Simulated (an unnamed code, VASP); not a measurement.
# CsBr in two plane-wave programs, part 2 of 2

Aim: how closely do two programs agree when they are given the same cell, functional and k mesh?  The cell comes out of the VASP series on this material, whose earlier steps may have relaxed, scaled or displaced it; both programs get it as it stands.

VASP 6.6.1 and the unnamed code.

So far. Step 4 (Differences): The walks stopped with -0.05 GPa left in the unnamed code and -0.01 GPa in VASP; each walk ends within a tolerance, so the volume difference is uncertain by about these residues over the bulk modulus, most in soft cells.

## (5) the unnamed code: relaxation of cell and atoms, r2SCAN with rVV10

Level of this step: the unnamed code beside VASP: Kohn-Sham DFT, plane waves, r2SCAN with rVV10 (unnamed code).

The relaxed volume is the usual yardstick between codes: its relative difference is about their pressure difference at one cell divided by the bulk modulus. The cell compared in this pair holds 77.86 Å³, against 71.28 Å³ for the pair before.

The cell comes out of the VASP series on this material, whose earlier steps may have relaxed, scaled or displaced it; both programs get it as it stands.

The input, input.yaml:

```yaml
crystal:
  lattice:
    - [4.2700553704, 0.0, 0.0]
    - [0.0, 4.2700553704, 0.0]
    - [0.0, 0.0, 4.2700553704]
  atoms:
    - { symbol: Cs, position: [0.0, 0.0, 0.0] }
    - { symbol: Br, position: [0.5, 0.5, 0.5] }
hamiltonian:
  xc: r2scan
  pseudopotentials: { kind: paw }
  dispersion: rvv10
kpoints:
  mp_grid: { grid: [6, 6, 6] }
scf:
  occupations: { method: gaussian, width: 0.03 }
relax:
  f_tol: 0.01
  max_steps: 60
  cell: { stress_tol: 0.05 }
output:
  forces: true
  stress: true
```

Command:

```console
$ dft run input.yaml --threads 4 --pin off --max-ram 9216MiB --backend cpu --events-out ev --progress --plain --runs-dir out
```

Numbers of over 12 decimals in the logs are rounded to 6 here.

The log of the run:

```text
[...]
Crystal: 2 atoms, lattice volume = 77.858 Å³
Basis set: ecut = 500 eV, 1935 PW (Γ), exchange–correlation on 144×144×144 points (64 copies of the dense FFT grid, shifted against one another)
Bands: 12, of which v1, the nominal top of the filled ones, is band 8 counted from 1 (7 counted from 0)
Symmetry: 48 space group operations
[...]
k-points: 20 of 216
[...]
0.000843      -0.000000      -0.000000
       -0.000000       0.000843       0.000000
       -0.000000       0.000000       0.000843
  P = ⅓ Tr σ = 0.0008 GPa (0.008 kbar)
--- Relaxed structure (3 steps of the walk, 3 accepted, 1 SCFs on fresh bases) ---
[...]
cell:  # Å, volume = 77.3356 Å³
    - [4.260493, 0, 0]
    - [0, 4.260493, 0.0]
    - [0, 0.0, 4.260493]
  atoms:
    - { symbol: Cs, position: [0.0, 0, 0] }
    - { symbol: Br, position: [0.5, 0.5, 0.5] }
[key lines of the parts left out:]
SCF converged after 4 iterations
Free energy (F): -8479.257739 eV
Fermi energy:    5.522585 eV
```

The job ended after 6.8 s (4 threads of Arm Neoverse V2, shared host; peak memory 0.58 GiB).

## (6) VASP: relaxation of cell and atoms, r2SCAN with rVV10

The same cell, functional, mesh and smearing now go to VASP, with its own data sets and cutoff.

The input, INCAR:

```
SYSTEM = CsBr
PREC = Accurate
ENCUT = 450
EDIFF = 1E-06
NELM = 100
ISMEAR = 0
SIGMA = 0.03
LREAL = .FALSE.
ALGO = Normal
METAGGA = R2SCAN
LUSE_VDW = .TRUE.
IVDW_NL = 2
BPARAM = 11.95
CPARAM = 0.0093
LASPH = .TRUE.
NBANDS = 14
LORBIT = 11
LWAVE = .FALSE.
LCHARG = .FALSE.
KPAR = 4
IBRION = 2
NSW = 50
ISIF = 3
EDIFFG = -0.006
```

The input, POSCAR:

```
CsBr
1.0
    4.2700553704      0.0000000000      0.0000000000
    0.0000000000      4.2700553704      0.0000000000
    0.0000000000      0.0000000000      4.2700553704
Cs Br
1 1
Direct
    0.0000000000      0.0000000000      0.0000000000
    0.5000000000      0.5000000000      0.5000000000
```

The input, KPOINTS:

```
Automatic mesh
0
Gamma
6 6 6
0 0 0
```

The projector-augmented-wave data sets are Cs_sv and Br (PBE family, release 64).

Command:

```console
$ mpirun -np 4 vasp_std
```

The log of the run:

```text
[banner, memory and clock lines left out]
running    4 mpi-ranks, on    1 nodes
[...]
|                                                                             |
|               ----> ADVICE to this user running VASP <----                  |
|                                                                             |
|     You have switched on vdW-DFT.                                           |
|     This routine was written and supplied by Jiri Klimes. We recommend      |
|     that you carefully read and cite the following publications:            |
|       J. Klimes, D.R. Bowler, A. Michelides                                 |
|          J. Phys.: Cond Matt. 22 022201 (2010)                              |
|       J. Klimes, D.R. Bowler, A. Michelides                                 |
|          Phys. Rev. B. 83, 195131 (2011)                                    |
|     and references therein.                                                 |
|                                                                             |

[...]
Total rVV10 correction in eV:      0.5715636    21.3576521
Total rVV10 correction in eV:      0.5715636    21.3576521
Total rVV10 correction in eV:      0.5715636    21.3576521
DAV:   4    -0.417444622826E+02   -0.18127E-05   -0.71102E-07   484   0.595E-03    0.205E-03
Total rVV10 correction in eV:      0.5715521    21.3576521
Total rVV10 correction in eV:      0.5715521    21.3576521
Total rVV10 correction in eV:      0.5715521    21.3576521
Total rVV10 correction in eV:      0.5715521    21.3576521
DAV:   5    -0.417444629141E+02   -0.63148E-06   -0.14542E-07   316   0.280E-03
Total rVV10 correction in eV:      0.5715488    21.3576521
Total rVV10 correction in eV:      0.5715488    21.3576521
Total rVV10 correction in eV:      0.5715488    21.3576521
Total rVV10 correction in eV:      0.5715488    21.3576521
Total rVV10 correction in eV:      0.5715491    21.3576521
Total rVV10 correction in eV:      0.5715491    21.3576521
Total rVV10 correction in eV:      0.5715491    21.3576521
Total rVV10 correction in eV:      0.5715491    21.3576521
   2 F= -.41744463E+02 E0= -.41744463E+02  d E =-.528974E-05
 trial-energy change:   -0.000005  1 .order   -0.000006   -0.000011   -0.000002
 step:   1.1607(harm=  1.1607)  dis= 0.00000  next Energy=   -41.744464 (dE=-0.650E-05)
 reached required accuracy - stopping structural energy minimisation
```

Parts of OUTCAR (step 6):

```text
  Total       -0.0017229     -0.0017229     -0.0017229      0.0000000      0.0000000     -0.0000000
  in kB       -0.0354855     -0.0354855     -0.0354855      0.0000000      0.0000000     -0.0000000
  external PRESSURE =      -0.0354855 kB  Pullay stress =       0.0000000 kB

 POSITION                                       TOTAL-FORCE (eV/Angst)
 -----------------------------------------------------------------------------------
      0.00000      0.00000      0.00000         0.000000      0.000000      0.000000
      2.13439      2.13439      2.13439        -0.000000      0.000000      0.000000
 -----------------------------------------------------------------------------------
    total drift:                                0.000000      0.000000     -0.000000

  FREE ENERGIE OF THE ION-ELECTRON SYSTEM (eV)
  ---------------------------------------------------
  free  energy   TOTEN  =       -41.7444629141 eV

  energy  without entropy=      -41.7444629141  energy(sigma->0) =      -41.74446291

[... 2 parts as in an earlier step ...]

[... 2 further parts left out ...]
[key lines of the parts left out:]
E-fermi :  -0.4498
```

## (7) Differences

What differs besides the data sets and the points named for the pairs above, as far as they apply: VASP keeps PBE cores, the unnamed code makes them for the functional; the cutoff is 500 eV in the unnamed code and 450 eV in VASP. Total energies have different zeros and are not compared.

Both answers:

```
                                         quantity  unnamed  VASP  difference
                                      volume (Å³)   77.34  77.79     -0.58 %
edge a after relaxation, in the typed setting (Å)   4.261  4.269     -0.19 %
```

The walks stopped with 0.00 GPa left in the unnamed code and 0.00 GPa in VASP; each walk ends within a tolerance, so the volume difference is uncertain by about these residues over the bulk modulus, most in soft cells.

## (8) Summary of results

- difference in volume (relaxation of cell and atoms, LDA): -0.26 %
- difference in volume (relaxation of cell and atoms, r2SCAN with rVV10): -0.58 %

**Reading.** The difference in volume is -0.58 % (relaxation of cell and atoms, r2SCAN with rVV10), within the 1.2 % picked in this series as the mark of a large difference, as far as the stopping tolerances let one tell. Differences of this kind measure data sets and numerical settings, not the functional's error against experiment.

[Lines on the potential files, build, host, timing and source positions are cut from VASP's logs without a mark.]

[Logs are printed without paths, hosts, clocks, repeated set-up lines and the standing remarks that a program may print on its own settings, such as how far it seeks lower states.]

[Hosts, paths, dates, database ids (printed as entryN), source tags and the programs' standing remarks are cut or masked in the printed files.]
